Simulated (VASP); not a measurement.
# TePd (P6_3/mmc) in VASP: a series of runs, part 2 of 2

VASP 6.6.1. The steps go on from the part before.

### Step 4. Single point, r2SCAN (20.43 Å³/atom)

This run uses another cell than the first one, of 20.43 Å³/atom.

POSCAR

```
TePd
1.0
    4.1005026415      0.0000000000      0.0000000000
   -2.0502513207      3.5511394558      0.0000000000
    0.0000000000      0.0000000000      5.6119294898
Te Pd
2 2
Direct
    0.3333333333      0.6666666667      0.2500000000
    0.6666666667      0.3333333333      0.7500000000
    0.0000000000      0.0000000000      0.0000000000
    0.0000000000      0.0000000000      0.5000000000
```

INCAR.step1

```
ALGO = Normal ; EDIFF = 1E-4
ENCUT = 520 ; GGA = PE
ISMEAR = 0 ; LASPH = T
LCHARG = F ; LREAL = F
LWAVE = T ; NBANDS = 24
NELM = 100 ; PREC = Accurate
SIGMA = 0.1
```

INCAR.step2

```
ALGO = Normal ; EDIFF = 1E-6
ENCUT = 520 ; ISIF = 2
ISMEAR = 0 ; ISTART = 1
LASPH = T ; LCHARG = F
LMIXTAU = T ; LREAL = F
LWAVE = F ; METAGGA = R2SCAN
NBANDS = 24 ; NELM = 100
PREC = Accurate ; SIGMA = 0.1
```

KPOINTS

```
k-points
0
Gamma
  12 12 8
```

Potentials or basis: VASP PAW PBE potentials, release 64 (Te, Pd).

On the command line:

```bash
$ cat potpaw_PBE.64/Te/POTCAR potpaw_PBE.64/Pd/POTCAR > POTCAR
$ cp INCAR.step1 INCAR
$ mpirun -np 1 vasp_std > vasp.out
$ cp INCAR.step2 INCAR
$ mpirun -np 1 vasp_std > vasp.out
```

OUTCAR:

```text
EDIFF = 1E-6
   ENCUT = 520
   ISIF = 2
   ISMEAR = 0
   ISTART = 1
   LASPH = T
   LREAL = F
   METAGGA = R2SCAN
   NELM = 100
   PREC = Accurate

 ion  position               nearest neighbor table
   1  0.333  0.667  0.250-   3 2.75   4 2.75   3 2.75   4 2.75   3 2.75   4 2.75   2 3.67   2 3.67
                             2 3.67   2 3.67   2 3.67   2 3.67
   2  0.667  0.333  0.750-   3 2.75   4 2.75   3 2.75   4 2.75   3 2.75   4 2.75   1 3.67   1 3.67
                             1 3.67   1 3.67   1 3.67   1 3.67
   3  0.000  0.000  0.000-   1 2.75   2 2.75   1 2.75   2 2.75   2 2.75   1 2.75   4 2.81   4 2.81

   4  0.000  0.000  0.500-   1 2.75   2 2.75   1 2.75   2 2.75   2 2.75   1 2.75   3 2.81   3 2.81

  LATTYP: Found a hexagonal cell.
 ALAT       =     4.1005026415
 C/A-ratio  =     1.3685955066

  Lattice vectors:

 A1 = (   4.1005026415,   0.0000000000,   0.0000000000)
 A2 = (  -2.0502513207,   3.5511394558,   0.0000000000)
 A3 = (   0.0000000000,   0.0000000000,   5.6119294898)

Analysis of symmetry for initial positions (statically):
=====================================================================
 Subroutine PRICEL returns:
 Original cell was already a primitive cell.

 Routine SETGRP: Setting up the symmetry group for a
 hexagonal supercell.

 Subroutine GETGRP returns: Found 24 space group operations
 (whereof 12 operations were pure point group operations)
 out of a pool of 24 trial point group operations.

The static configuration has the point symmetry D_3d.
 The point group associated with its full space group is D_6h.

Analysis of symmetry for dynamics (positions and initial velocities):
=====================================================================
 Subroutine PRICEL returns:
 Original cell was already a primitive cell.

 Routine SETGRP: Setting up the symmetry group for a
 hexagonal supercell.

 Subroutine GETGRP returns: Found 24 space group operations
 (whereof 12 operations were pure point group operations)
 out of a pool of 24 trial point group operations.

The dynamic configuration has the point symmetry D_3d.
 The point group associated with its full space group is D_6h.

 Subroutine INISYM returns: Found 24 space group operations
 (whereof 12 operations are pure point group operations),
 and found     1 'primitive' translations

----------------------------------------------------------------------------------------

                                     Primitive cell

  volume of cell :      81.7179

  direct lattice vectors                    reciprocal lattice vectors
     4.100502642  0.000000000  0.000000000     0.243872541  0.140799877  0.000000000
    -2.050251321  3.551139456  0.000000000     0.000000000  0.281599755  0.000000000
     0.000000000  0.000000000  5.611929490     0.000000000  0.000000000  0.178191833

  length of vectors
     4.100502642  4.100502641  5.611929490     0.281599755  0.281599755  0.178191833

  position of ions in fractional coordinates (direct lattice)
     0.333333333  0.666666667  0.250000000
     0.666666667  0.333333333  0.750000000
     0.000000000  0.000000000  0.000000000
     0.000000000  0.000000000  0.500000000

  ion indices of the primitive-cell ions
   primitive index   ion index
                 1           1
                 2           2
                 3           3
                 4           4

----------------------------------------------------------------------------------------

 KPOINTS: k-points

Automatic generation of k-mesh.
 Grid dimensions read from file:
 generate k-points for:   12   12    8

 Generating k-lattice:

  Cartesian coordinates                     Fractional coordinates (reciprocal lattice)
     0.020322712  0.011733323  0.000000000     0.083333333  0.000000000  0.000000000
     0.000000000  0.023466646  0.000000000     0.000000000  0.083333333  0.000000000
     0.000000000  0.000000000  0.022273979     0.000000000  0.000000000  0.125000000

  Length of vectors
     0.023466646  0.023466646  0.022273979

  Shift w.r.t. Gamma in fractional coordinates (k-lattice)
     0.000000000  0.000000000  0.000000000

 Subroutine IBZKPT returns following result:
 ===========================================

 Found     95 irreducible k-points:

 Following reciprocal coordinates:
            Coordinates               Weight
  0.000000  0.000000  0.000000      1.000000
  0.083333 -0.000000  0.000000      6.000000
  0.166667 -0.000000  0.000000      6.000000
  0.250000 -0.000000  0.000000      6.000000
  0.333333 -0.000000  0.000000      6.000000
  0.416667 -0.000000  0.000000      6.000000
[... 16 lines left out ...]
  0.250000 -0.000000  0.125000     12.000000
  0.333333 -0.000000  0.125000     12.000000
 [... further k-points ...]
   k-points           NKPTS =     95   k-points in BZ     NKDIM =     95   number of bands    NBANDS=     24
   number of dos      NEDOS =    301   number of ions     NIONS =      4
   total plane-waves  NPLWV =  37800
   dimension x,y,z NGX =    30 NGY =   30 NGZ =   42
   dimension x,y,z NGXF=    60 NGYF=   60 NGZF=   84
   ions per type =               2   2
   NGX,Y,Z   is equivalent  to a cutoff of  12.16, 12.16, 12.44 a.u.
   NGXF,Y,Z  is equivalent  to a cutoff of  24.33, 24.33, 24.88 a.u.
 SYSTEM =  unknown system
   PREC   = accura    normal or accurate (medium, high low for compatibility)
   ISTART =      1    job   : 0-new  1-cont  2-samecut
   ICHARG =      0    charge: 1-file 2-atom 10-const
   ISPIN  =      1    spin polarized calculation?
   LNONCOLLINEAR =      F non collinear calculations
   LSORBIT =      F    spin-orbit coupling
   LASPH  =      T    aspherical Exc in radial PAW
   ENCUT  =  520.0 eV  38.22 Ry    6.18 a.u.   7.62  7.62 10.43*2*pi/ulx,y,z
   NELM   =    100;   NELMIN=  2; NELMDL=  0     # of ELM steps
   EDIFF  = 0.1E-05   stopping-criterion for ELM
   LREAL  =      F    real-space projection
   EDIFFG = 0.1E-04   stopping-criterion for IOM
   NSW    =      0    number of steps for IOM
   IBRION =     -1    ionic relax: 0-MD 1-quasi-New 2-CG
   NFREE  =      0    steps in history (QN), initial steepest desc. (CG)
   ISIF   =      2    stress and relaxation
   ISYM   =      2    0-nonsym 1-usesym 2-fastsym
   POTIM  = 0.5000    time-step for ionic-motion
   TEBEG  =    0.0;   TEEND  =   0.0 temperature during run
   PSTRESS=    0.0 pullay stress
   NELECT =      32.0000    total number of electrons
   NUPDOWN=      -1.0000    fix difference up-down
   EMIN   =  10.00;   EMAX   =-10.00  energy-range for DOS
   EFERMI =   0.00;   METHOD = LEGACY
   ISMEAR =     0;   SIGMA  =   0.10  broadening in eV -4-tet -1-fermi 0-gaus
   EFERMI_NEDOS =   21; number of points for ismear=-14 and -15
   IALGO  =     38    algorithm
   IMIX   =      4    mixing-type and parameters
     AMIX     =   0.40;   BMIX     =  1.00
     AMIX_MAG =   1.60;   BMIX_MAG =  1.00
  volume/ion in A,a.u.               =      20.43       137.86
  Fermi-wavevector in a.u.,A,eV,Ry     =   1.197712  2.263348 19.517756  1.434515
  Thomas-Fermi vector in A             =   2.333620
   LORBIT       =      0    0 simple, 1 ext, 2 COOP (PROOUT), +10 PAW based schemes
   METAGGA = R2SCAN    functional components
   LHFCALC =     F    Hartree Fock is set to
   AEXX    =    0.0000 exact exchange contribution
   IVDW    =     0    specifies the selected vdW correction
   LEPSILON=     F    determine dielectric tensor
   LRPA    =     F    only Hartree local field effects (RPA)
 non-spin polarized calculation
 Gauss-broadening in eV      SIGMA  =   0.10
  energy-cutoff  :      520.00
  volume of cell :       81.72
 maximum number of plane-waves:      2223
   NGX = 15   NGY = 15   NGZ = 21

 number of electron      31.9999994 magnetization

 Free energy of the ion-electron system (eV)
  ---------------------------------------------------
  ext. energy  EPLUGINS =         0.00000000
  ---------------------------------------------------
  free energy    TOTEN  =       -98.05311639 eV

  energy without entropy =      -98.04032046  energy(sigma->0) =      -98.04671843

 E-fermi :   9.7461     XC(G=0): -11.9929

 val. band max:        9.7432588865   @ k =   0.3333  -0.0000   0.5000
 cond. band min:       9.7469219475   @ k =   0.2500   0.1667   0.2500
 fundamental gap:      0.0036630611
 Fermi energy:         9.7460920213

 k-point     1 :       0.0000    0.0000    0.0000
  band No.  band energies     occupation
      1      -4.6130      2.00000
      2      -1.9206      2.00000
      3       2.5779      2.00000
      4       3.7140      2.00000
      5       3.7140      2.00000
      6       4.7996      2.00000
[... 637 lines left out ...]
     23      17.4926      0.00000
     24      18.8871      0.00000

 [... further k-points ...]
[... 5 lines left out ...]
  --------------------------------------------------------------------------------------
  -------------------------------------------------------------------------------------
  Total        3.9685476      3.9685476      3.9399128      0.0000000      0.0000000      0.0000000
  in kB       77.8081598     77.8081598     77.2467401      0.0000000      0.0000000      0.0000000
  external PRESSURE =      77.6210199 kB  Pullay stress =       0.0000000 kB

 VOLUME and BASIS-vectors are now :
 -----------------------------------------------------------------------------
  energy-cutoff  :      520.00
  volume of cell :       81.72
      direct lattice vectors                 reciprocal lattice vectors
     4.100502642  0.000000000  0.000000000     0.243872541  0.140799877  0.000000000
    -2.050251321  3.551139456  0.000000000     0.000000000  0.281599755  0.000000000
     0.000000000  0.000000000  5.611929490     0.000000000  0.000000000  0.178191833

 POSITION                                       TOTAL-FORCE (eV/Angst)
 -----------------------------------------------------------------------------------
     -0.00000      2.36743      1.40298         0.000000     -0.000000      0.000000
      2.05025      1.18371      4.20895        -0.000000      0.000000      0.000000
      0.00000      0.00000      0.00000        -0.000000      0.000000      0.000000
      0.00000      0.00000      2.80596        -0.000000      0.000000      0.000000
 -----------------------------------------------------------------------------------
    total drift:                                0.000000     -0.000000      0.000000

  FREE ENERGIE OF THE ION-ELECTRON SYSTEM (eV)
  ---------------------------------------------------
  free  energy   TOTEN  =       -98.0531163923 eV

  energy  without entropy=      -98.0403204627  energy(sigma->0) =      -98.04671843
```

Wall time 17 min (1 thread of Intel Xeon 8259CL, shared host); peak memory 0.32 GiB.

Results:

- Free energy: -98.0531 eV
- Pressure: 7.8 GPa
- Band gap on the k mesh: zero (bands 16 and 17 overlap by 1.37 eV)

Caveat: the cell stands under pressure; the PAW data sets were made with another functional, which shifts forces and pressure a little; spin-orbit coupling is left out, which moves the levels of the heavy elements.

### Step 5. Single point, r2SCAN (21.08 Å³/atom)

This run uses another cell than the first one, of 21.08 Å³/atom.

POSCAR

```
TePd
1.0
    4.1436689993      0.0000000000      0.0000000000
   -2.0718344997      3.5885226183      0.0000000000
    0.0000000000      0.0000000000      5.6710067733
Te Pd
2 2
Direct
    0.3333333333      0.6666666667      0.2500000000
    0.6666666667      0.3333333333      0.7500000000
    0.0000000000      0.0000000000      0.0000000000
    0.0000000000      0.0000000000      0.5000000000
```

INCAR.step1

```
PREC = Accurate ; ENCUT = 520
ISMEAR = 0 ; SIGMA = 0.1
LREAL = F ; LASPH = T
NELM = 60 ; NBANDS = 24
GGA = PE ; ALGO = Normal
EDIFF = 1E-4 ; LWAVE = T
LCHARG = F
```

INCAR.step2

```
PREC = Accurate ; ENCUT = 520
EDIFF = 1E-7 ; ISMEAR = 0
SIGMA = 0.1 ; LREAL = F
LASPH = T ; NELM = 60
ALGO = Normal ; ISIF = 2
LWAVE = F ; LCHARG = T
METAGGA = R2SCAN ; LMIXTAU = T
LELF = T ; LVHAR = T
NBANDS = 24 ; ISTART = 1
```

KPOINTS

```
Automatic mesh
0
Gamma
  12 12 8
```

On the command line:

```bash
$ cat potpaw_PBE.64/Te/POTCAR potpaw_PBE.64/Pd/POTCAR > POTCAR
$ cp INCAR.step1 INCAR
$ mpirun -np 1 vasp_std > vasp.out
$ cp INCAR.step2 INCAR
$ mpirun -np 1 vasp_std > vasp.out
```

Wall time 15 min (1 thread of Intel Xeon 8259CL, shared host); peak memory 0.34 GiB.

Results (log left out):

| Property | Result |
| --- | --- |
| Free energy | -98.1449 eV |
| Pressure | 3.6 GPa |
| Band gap on the k mesh | zero (bands 16 and 17 overlap by 1.28 eV) |

Stress tensor (GPa, compression positive):
```
3.53 0.00 0.00
0.00 3.53 0.00
0.00 0.00 3.64
```

Levels at points of the mesh, in eV from the Fermi level:
| k point | band 13 | band 14 | band 15 | band 16 | band 17 | band 18 | band 19 | band 20 |
| --- | --- | --- | --- | --- | --- | --- | --- | --- |
| (0.00, 0.00, 0.00) | -1.24 | -1.24 | -0.39 | 0.40 | 1.82 | 1.82 | 2.71 | 3.96 |
| (0.50, 0.00, 0.00) | -2.51 | -2.33 | -2.33 | -1.56 | 0.84 | 2.30 | 4.17 | 4.39 |
| (0.00, 0.00, 0.50) | -1.89 | -1.89 | 0.84 | 0.84 | 0.84 | 0.84 | 4.88 | 4.88 |
| (0.50, 0.00, 0.50) | -2.81 | -2.81 | -0.49 | -0.49 | 0.51 | 0.51 | 3.65 | 3.65 |

Caveat: the cell stands under pressure; the PAW data sets were made with another functional, which shifts forces and pressure a little; spin-orbit coupling is left out, which moves the levels of the heavy elements.

### Step 6. Relaxation of shape and atoms at fixed volume, r2SCAN (19.78 Å³/atom)

This run uses another cell than the first one, of 19.78 Å³/atom.

POSCAR

```
TePd
1.0
    4.0564077978      0.0000000000      0.0000000000
   -2.0282038989      3.5129522010      0.0000000000
    0.0000000000      0.0000000000      5.5515814849
Te Pd
2 2
Direct
    0.3333333333      0.6666666667      0.2500000000
    0.6666666667      0.3333333333      0.7500000000
    0.0000000000      0.0000000000      0.0000000000
    0.0000000000      0.0000000000      0.5000000000
```

INCAR.step1

```
PREC = Accurate ; ENCUT = 600
ISMEAR = 0 ; SIGMA = 0.1
LREAL = F ; LASPH = T
NELM = 100 ; GGA = PE
ALGO = Normal ; EDIFF = 1E-4
LWAVE = T ; LCHARG = F
```

INCAR.step2

```
PREC = Accurate ; ENCUT = 600
EDIFF = 1E-7 ; ISMEAR = 0
SIGMA = 0.1 ; LREAL = F
LASPH = T ; NELM = 100
ALGO = Normal ; ISIF = 4
LWAVE = F ; LCHARG = F
METAGGA = R2SCAN ; LMIXTAU = T
IBRION = 2 ; NSW = 50
EDIFFG = -0.01 ; ISTART = 1
```

KPOINTS is that of step 5.

Potentials or basis: VASP PAW PBE potentials, release 64 (Te, Pd).

On the command line:

```bash
$ cat potpaw_PBE.64/Te/POTCAR potpaw_PBE.64/Pd/POTCAR > POTCAR
$ cp INCAR.step1 INCAR
$ mpirun -np 1 vasp_std > vasp.out
$ cp INCAR.step2 INCAR
$ mpirun -np 1 vasp_std > vasp.out
```

Run time: 32 min. Hardware: 1 thread of Oxide Virtual Turin-like, shared host; peak memory 0.32 GiB.

It converged, with:

| Property | Result |
| --- | --- |
| Free energy | -97.8867 eV |
| Energy gained by relaxing | 0.0 meV/atom |
| Ionic steps | 2 |
| Pressure after relaxing | 12.8 GPa |
| Band gap on the k mesh | zero (bands 16 and 17 overlap by 1.46 eV) |

Stress tensor (GPa, compression positive):
```
12.83  0.00  0.00
 0.00 12.83  0.00
 0.00  0.00 12.74
```

Final structure:
```
CELL_PARAMETERS angstrom
4.05828 0.00000 0.00000
-2.02914 3.51457 0.00000
0.00000 0.00000 5.54646
ATOMIC_POSITIONS crystal
Te 0.33333 0.66667 0.25000
Te 0.66667 0.33333 0.75000
Pd 0.00000 0.00000 0.00000
Pd 0.00000 0.00000 0.50000
```

Levels at points of the mesh, in eV from the Fermi level:
```
           k point  band 12  band 13  band 14  band 15  band 16  band 17  band 18  band 19  band 20
(0.00, 0.00, 0.00)    -2.60    -1.35    -1.35    -0.42     0.45     1.97     1.97     2.53     4.48
(0.50, 0.00, 0.00)    -3.32    -2.79    -2.61    -2.59    -1.59     0.89     2.50     4.16     4.37
(0.00, 0.00, 0.50)    -3.69    -2.00    -2.00     0.90     0.90     0.90     0.90     4.95     4.95
(0.50, 0.00, 0.50)    -3.35    -3.13    -3.13    -0.61    -0.61     0.61     0.61     3.70     3.70
```

Caveat: the PAW data sets were made with another functional, which shifts forces and pressure a little; spin-orbit coupling is left out, which moves the levels of the heavy elements.

### Step 7. Summary

```tsv
task	cell	cutoff (eV)	gap on the mesh (eV)	pressure (GPa)
single point	a = 4.017, b = 4.017, c = 5.475 Å, angles 90.0, 90.0, 120.0°, 4 atoms	520	none	18.9
single point	a = 4.062, b = 4.062, c = 5.537 Å, angles 90.0, 90.0, 120.0°, 4 atoms	520	none	12.8
single point	a = 4.101, b = 4.101, c = 5.612 Å, angles 90.0, 90.0, 120.0°, 4 atoms	520	none	7.8
single point	a = 4.144, b = 4.144, c = 5.671 Å, angles 90.0, 90.0, 120.0°, 4 atoms	520	none	3.6
relaxation of shape and atoms at fixed volume	relaxed from a = 4.056, b = 4.056, c = 5.552 Å, angles 90.0, 90.0, 120.0°, 4 atoms	600	none	12.8
```

Alike in all rows: level r2SCAN; potentials or basis VASP PAW PBE potentials, release 64 (Te, Pd); no spin polarisation; k mesh 12 × 12 × 8; smearing gaussian 0.1 eV.

Caveats: the PAW data sets were made with another functional, which shifts forces and pressure a little; spin-orbit coupling is left out, which moves the levels of the heavy elements; the cell stands under pressure (at least some runs).

Total energies depend on the potentials used, so only differences within one code and one set of settings carry meaning.
